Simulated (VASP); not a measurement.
# TaTc (Pm-3m) in VASP: a series of runs

TaTc is run at these levels: PBEsol+D4; tasks: relaxation of cell and atoms, single point.

Everything below comes from runs of VASP 6.6.1. Logs are shortened: lines on timing, memory, paths and dates and some standing lists are left out, and cuts for length are marked.

### 1 The cell of the first run

The structure is cubic, space group Pm-3m (No. 221). The conventional cell has a = 3.172 Å, b = 3.172 Å, c = 3.172 Å, α = 90.00°, β = 90.00°, γ = 90.00°. Within 3.6 Å of Ta (site symmetry m-3m) lie 8 Tc at 2.75 Å and 6 Ta at 3.17 Å. Within 3.6 Å of Tc (site symmetry m-3m) lie 8 Ta at 2.75 Å and 6 Tc at 3.17 Å.

### 2 Relaxation of cell and atoms, PBEsol+D4, target pressure 8 GPa, at which the enthalpy is minimised

Input file INCAR:

```
SYSTEM = TaTc
ALGO = Normal
EDIFF = 1E-7
EDIFFG = -0.01
ENCUT = 600
GGA = PS
IBRION = 2
ISIF = 3
ISMEAR = -1
IVDW = 13
LASPH = .TRUE.
LCHARG = .FALSE.
LREAL = .FALSE.
LWAVE = .FALSE.
NELM = 60
NSW = 80
PREC = Accurate
PSTRESS = 80.0
SIGMA = 0.05
```

Input file KPOINTS:

```
k-points
0
G
  10 10 10
  0 0 0
```

Input file POSCAR:

```
TaTc
1.0
    3.1720000000      0.0000000000      0.0000000000
    0.0000000000      3.1720000000      0.0000000000
    0.0000000000      0.0000000000      3.1720000000
Ta Tc
1 1
Direct
    0.0000000000      0.0000000000      0.0000000000
    0.5000000000      0.5000000000      0.5000000000
```

Potentials or basis: VASP PAW PBE potentials, release 64 (Ta_pv, Tc_pv).

Run with:

```
$ cat potpaw_PBE.64/Ta_pv/POTCAR potpaw_PBE.64/Tc_pv/POTCAR > POTCAR
$ mpirun -np 1 vasp_std > vasp.out
```

OUTCAR:

```text
SYSTEM = TaTc
   EDIFF = 1E-7
   EDIFFG = -0.01
   ENCUT = 600
   GGA = PS
   IBRION = 2
   ISIF = 3
   ISMEAR = -1
   IVDW = 13
   LASPH = .TRUE.
   LREAL = .FALSE.
   NELM = 60
   NSW = 80
   PREC = Accurate
   PSTRESS = 80.0

 ion  position               nearest neighbor table
   1  0.000  0.000  0.000-   2 2.75   2 2.75   2 2.75   2 2.75   2 2.75   2 2.75   2 2.75   2 2.75

   2  0.500  0.500  0.500-   1 2.75   1 2.75   1 2.75   1 2.75   1 2.75   1 2.75   1 2.75   1 2.75

  LATTYP: Found a simple cubic cell.
 ALAT       =     3.1720000000

  Lattice vectors:

 A1 = (   3.1720000000,   0.0000000000,   0.0000000000)
 A2 = (   0.0000000000,   3.1720000000,   0.0000000000)
 A3 = (   0.0000000000,   0.0000000000,   3.1720000000)

Analysis of symmetry for initial positions (statically):
=====================================================================
 Subroutine PRICEL returns:
 Original cell was already a primitive cell.

 Routine SETGRP: Setting up the symmetry group for a
 simple cubic supercell.

 Subroutine GETGRP returns: Found 48 space group operations
 (whereof 48 operations were pure point group operations)
 out of a pool of 48 trial point group operations.

The static configuration has the point symmetry O_h .

Analysis of symmetry for dynamics (positions and initial velocities):
=====================================================================
 Subroutine PRICEL returns:
 Original cell was already a primitive cell.

 Routine SETGRP: Setting up the symmetry group for a
 simple cubic supercell.

 Subroutine GETGRP returns: Found 48 space group operations
 (whereof 48 operations were pure point group operations)
 out of a pool of 48 trial point group operations.

The dynamic configuration has the point symmetry O_h .

 Subroutine INISYM returns: Found 48 space group operations
 (whereof 48 operations are pure point group operations),
 and found     1 'primitive' translations

----------------------------------------------------------------------------------------

                                     Primitive cell

  volume of cell :      31.9153

  direct lattice vectors                    reciprocal lattice vectors
     3.172000000  0.000000000  0.000000000     0.315258512  0.000000000  0.000000000
     0.000000000  3.172000000  0.000000000     0.000000000  0.315258512  0.000000000
     0.000000000  0.000000000  3.172000000     0.000000000  0.000000000  0.315258512

  length of vectors
     3.172000000  3.172000000  3.172000000     0.315258512  0.315258512  0.315258512

  position of ions in fractional coordinates (direct lattice)
     0.000000000  0.000000000  0.000000000
     0.500000000  0.500000000  0.500000000

  ion indices of the primitive-cell ions
   primitive index   ion index
                 1           1
                 2           2

----------------------------------------------------------------------------------------

 KPOINTS: k-points

Automatic generation of k-mesh.
 Grid dimensions read from file:
 generate k-points for:   10   10   10

 Generating k-lattice:

  Cartesian coordinates                     Fractional coordinates (reciprocal lattice)
     0.031525851  0.000000000  0.000000000     0.100000000  0.000000000  0.000000000
     0.000000000  0.031525851  0.000000000     0.000000000  0.100000000  0.000000000
     0.000000000  0.000000000  0.031525851     0.000000000  0.000000000  0.100000000

  Length of vectors
     0.031525851  0.031525851  0.031525851

  Shift w.r.t. Gamma in fractional coordinates (k-lattice)
     0.000000000  0.000000000  0.000000000

 Subroutine IBZKPT returns following result:
 ===========================================

 Found     56 irreducible k-points:

 Following reciprocal coordinates:
            Coordinates               Weight
  0.000000  0.000000  0.000000      1.000000
  0.100000  0.000000  0.000000      6.000000
  0.200000  0.000000  0.000000      6.000000
  0.300000  0.000000  0.000000      6.000000
  0.400000  0.000000  0.000000      6.000000
  0.500000  0.000000  0.000000      3.000000
[... 16 lines left out ...]
  0.200000  0.100000  0.100000     24.000000
  0.300000  0.100000  0.100000     24.000000
 [... further k-points ...]
   k-points           NKPTS =     56   k-points in BZ     NKDIM =     56   number of bands    NBANDS=     16
   number of dos      NEDOS =    301   number of ions     NIONS =      2
   total plane-waves  NPLWV =  21952
   dimension x,y,z NGX =    28 NGY =   28 NGZ =   28
   dimension x,y,z NGXF=    56 NGYF=   56 NGZF=   56
   ions per type =               1   1
   NGX,Y,Z   is equivalent  to a cutoff of  14.67, 14.67, 14.67 a.u.
   NGXF,Y,Z  is equivalent  to a cutoff of  29.35, 29.35, 29.35 a.u.
 SYSTEM =  TaTc
   PREC   = accura    normal or accurate (medium, high low for compatibility)
   ISTART =      0    job   : 0-new  1-cont  2-samecut
   ICHARG =      2    charge: 1-file 2-atom 10-const
   ISPIN  =      1    spin polarized calculation?
   LNONCOLLINEAR =      F non collinear calculations
   LSORBIT =      F    spin-orbit coupling
   LASPH  =      T    aspherical Exc in radial PAW
   ENCUT  =  600.0 eV  44.10 Ry    6.64 a.u.   6.34  6.34  6.34*2*pi/ulx,y,z
   NELM   =     60;   NELMIN=  2; NELMDL= -5     # of ELM steps
   EDIFF  = 0.1E-06   stopping-criterion for ELM
   LREAL  =      F    real-space projection
   EDIFFG = -.1E-01   stopping-criterion for IOM
   NSW    =     80    number of steps for IOM
   IBRION =      2    ionic relax: 0-MD 1-quasi-New 2-CG
   NFREE  =      1    steps in history (QN), initial steepest desc. (CG)
   ISIF   =      3    stress and relaxation
   ISYM   =      2    0-nonsym 1-usesym 2-fastsym
   POTIM  = 0.5000    time-step for ionic-motion
   TEBEG  =    0.0;   TEEND  =   0.0 temperature during run
   PSTRESS=   80.0 pullay stress
   NELECT =      24.0000    total number of electrons
   NUPDOWN=      -1.0000    fix difference up-down
   EMIN   =  10.00;   EMAX   =-10.00  energy-range for DOS
   EFERMI =   0.00;   METHOD = LEGACY
   ISMEAR =    -1;   SIGMA  =   0.05  broadening in eV -4-tet -1-fermi 0-gaus
   EFERMI_NEDOS =   21; number of points for ismear=-14 and -15
   IALGO  =     38    algorithm
   IMIX   =      4    mixing-type and parameters
     AMIX     =   0.40;   BMIX     =  1.00
     AMIX_MAG =   1.60;   BMIX_MAG =  1.00
  volume/ion in A,a.u.               =      15.96       107.69
  Fermi-wavevector in a.u.,A,eV,Ry     =   1.488717  2.813267 30.154286  2.216277
  Thomas-Fermi vector in A             =   2.601716
   LORBIT       =      0    0 simple, 1 ext, 2 COOP (PROOUT), +10 PAW based schemes
   GGA     = PS    functional components
   LHFCALC =     F    Hartree Fock is set to
   AEXX    =    0.0000 exact exchange contribution
   IVDW    =    13    specifies the selected vdW correction
   LEPSILON=     F    determine dielectric tensor
   LRPA    =     F    only Hartree local field effects (RPA)
 conjugate gradient relaxation of ions
 non-spin polarized calculation
  energy-cutoff  :      600.00
  volume of cell :       31.92
 maximum number of plane-waves:      1082
 NGX is ok and might be reduce to    28
   NGX = 13   NGY = 13   NGZ = 13

--------------------------------------- Ionic step        1  -------------------------------------------

 number of electron      24.0000002 magnetization

 Free energy of the ion-electron system (eV)
  ---------------------------------------------------
  ext. energy  EPLUGINS =         0.00000000
  ---------------------------------------------------
  free energy    TOTEN  =       -24.77176182 eV

  energy without entropy =      -24.76683244  energy(sigma->0) =      -24.76929713

------------------------ aborting loop because EDIFF is reached ----------------------------------------

  DFT-D4 for vdW energy calculation

  Edisp (eV):   -0.51936

  FORCE on cell =-STRESS in cart. coord.  units (eV):
  Direction    XX          YY          ZZ          XY          YZ          ZX
  --------------------------------------------------------------------------------------
  -------------------------------------------------------------------------------------
  Total      -1.45656    -1.45656    -1.45656     0.00000     0.00000    -0.00000
  in kB     -73.12034   -73.12034   -73.12034     0.00000     0.00000    -0.00000
  external pressure =     -153.12 kB  Pullay stress =       80.00 kB

 VOLUME and BASIS-vectors are now :
 -----------------------------------------------------------------------------
  energy-cutoff  :      600.00
  volume of cell :       31.92
      direct lattice vectors                 reciprocal lattice vectors
     3.172000000  0.000000000  0.000000000     0.315258512  0.000000000  0.000000000
     0.000000000  3.172000000  0.000000000     0.000000000  0.315258512  0.000000000
     0.000000000  0.000000000  3.172000000     0.000000000  0.000000000  0.315258512
[... 8 lines left out ...]
  FREE ENERGIE OF THE ION-ELECTRON SYSTEM (eV)
  ---------------------------------------------------
  free  energy   TOTEN  =       -25.2911237430 eV

  energy  without entropy=      -25.2861943678  energy(sigma->0) =      -25.28865906

  enthalpy is  TOTEN    =       -23.6975251394 eV   P V=        1.5935986036

--------------------------------------- Ionic step        2  -------------------------------------------

 number of electron      24.0000000 magnetization

 E-fermi :  12.5035     XC(G=0): -14.6538

 val. band max:       12.4208474544   @ k =   0.5000   0.4000   0.1000
 cond. band min:      12.5773410812   @ k =   0.5000   0.4000   0.0000
 fundamental gap:      0.1564936268
 Fermi energy:        12.5034636031

 k-point     1 :       0.0000    0.0000    0.0000
  band No.  band energies     occupation
      1     -26.5452      2.00000
      2     -26.5452      2.00000
      3     -26.5452      2.00000
      4     -21.4145      2.00000
      5     -21.4145      2.00000
      6     -21.4145      2.00000
[... 8 lines left out ...]
     15      19.0716      0.00000
     16      19.0716      0.00000
[... 554 lines left out ...]
  FREE ENERGIE OF THE ION-ELECTRON SYSTEM (eV)
  ---------------------------------------------------
  free  energy   TOTEN  =       -25.2925536456 eV

  energy  without entropy=      -25.2882569465  energy(sigma->0) =      -25.29040530

  enthalpy is  TOTEN    =       -23.7815394825 eV   P V=        1.5110141631

--------------------------------------- Ionic step        5  -------------------------------------------

 number of electron      23.9999999 magnetization

 Free energy of the ion-electron system (eV)
  ---------------------------------------------------
  ext. energy  EPLUGINS =         0.00000000
  ---------------------------------------------------
  free energy    TOTEN  =       -24.74504013 eV

  energy without entropy =      -24.74077184  energy(sigma->0) =      -24.74290599

 E-fermi :   9.8418     XC(G=0): -13.6477

 val. band max:        9.7812437375   @ k =   0.4000   0.1000   0.1000
 cond. band min:       9.8450743054   @ k =   0.5000   0.4000   0.0000
 fundamental gap:      0.0638305679
 Fermi energy:         9.8417881756

 k-point     1 :       0.0000    0.0000    0.0000
  band No.  band energies     occupation
      1     -28.8527      2.00000
      2     -28.8527      2.00000
      3     -28.8527      2.00000
      4     -24.3074      2.00000
      5     -24.3074      2.00000
      6     -24.3074      2.00000
[... 8 lines left out ...]
     15      15.2913      0.00000
     16      15.2913      0.00000
[... 463 lines left out ...]
 POSITION                                       TOTAL-FORCE (eV/Angst)
 -----------------------------------------------------------------------------------
      0.00000      0.00000      0.00000        -0.000000     -0.000000      0.000000
      1.55756      1.55756      1.55756         0.000000      0.000000      0.000000
 -----------------------------------------------------------------------------------
    total drift:                                0.000000      0.000000      0.000000

  FREE ENERGIE OF THE ION-ELECTRON SYSTEM (eV)
  ---------------------------------------------------
  free  energy   TOTEN  =       -25.2909510416 eV

  energy  without entropy=      -25.2866827536  energy(sigma->0) =      -25.28881690

  enthalpy is  TOTEN    =       -23.7815587790 eV   P V=        1.5093922626

 reached required accuracy - stopping structural energy minimisation
```

Wall time 2.3 min (1 thread of Intel Xeon (Emerald Rapids), shared host); peak memory 0.2 GiB.

What came out:

```
Free energy                                                : -25.2910 eV
Relaxed volume                                             : 15.11 Å³/atom
Relaxed cell                                               : a = 3.115 Å, b = 3.115 Å, c = 3.115 Å, α = 90.00°, β = 90.00°, γ = 90.00°
Space group after relaxing (to 0.1 Å)                      : Pm-3m (No. 221)
Energy change on relaxing (the run minimises the enthalpy) : +0.1 meV/atom
Ionic steps                                                : 5
Pressure after relaxing                                    : 8.1 GPa
Band gap on the k mesh                                     : zero (bands 12 and 13 overlap by 2.08 eV)
Dispersion energy per atom                                 : -0.273 eV
```

The path:
```
step  energy change (eV)  largest force (eV/Å)  pressure (GPa)  volume (Å³)
   1              0.0000                0.0000           -7.31        31.92
   2              1.2836                0.0000           87.31        25.38
   3             -0.0062                0.0000            6.64        30.37
   4             -0.0014                0.0000            7.74        30.26
   5              0.0002                0.0000            8.08        30.23
```

Final structure:
```
Ta Tc
1.0
     3.11512    0.00000    0.00000
     0.00000    3.11512    0.00000
     0.00000    0.00000    3.11512
Ta Tc
1 1
Direct
  0.00000 0.00000 0.00000
  0.50000 0.50000 0.50000
```

Caveat: the cell is relaxed towards a set pressure, so the run minimises the enthalpy, not the energy; the PAW data sets were made with another functional, which shifts forces and pressure a little; spin-orbit coupling is left out, which moves the levels of the heavy elements.

[end of part 1 of 2]

The gap in the log of VASP goes by the Fermi energy; the results here count the filled bands.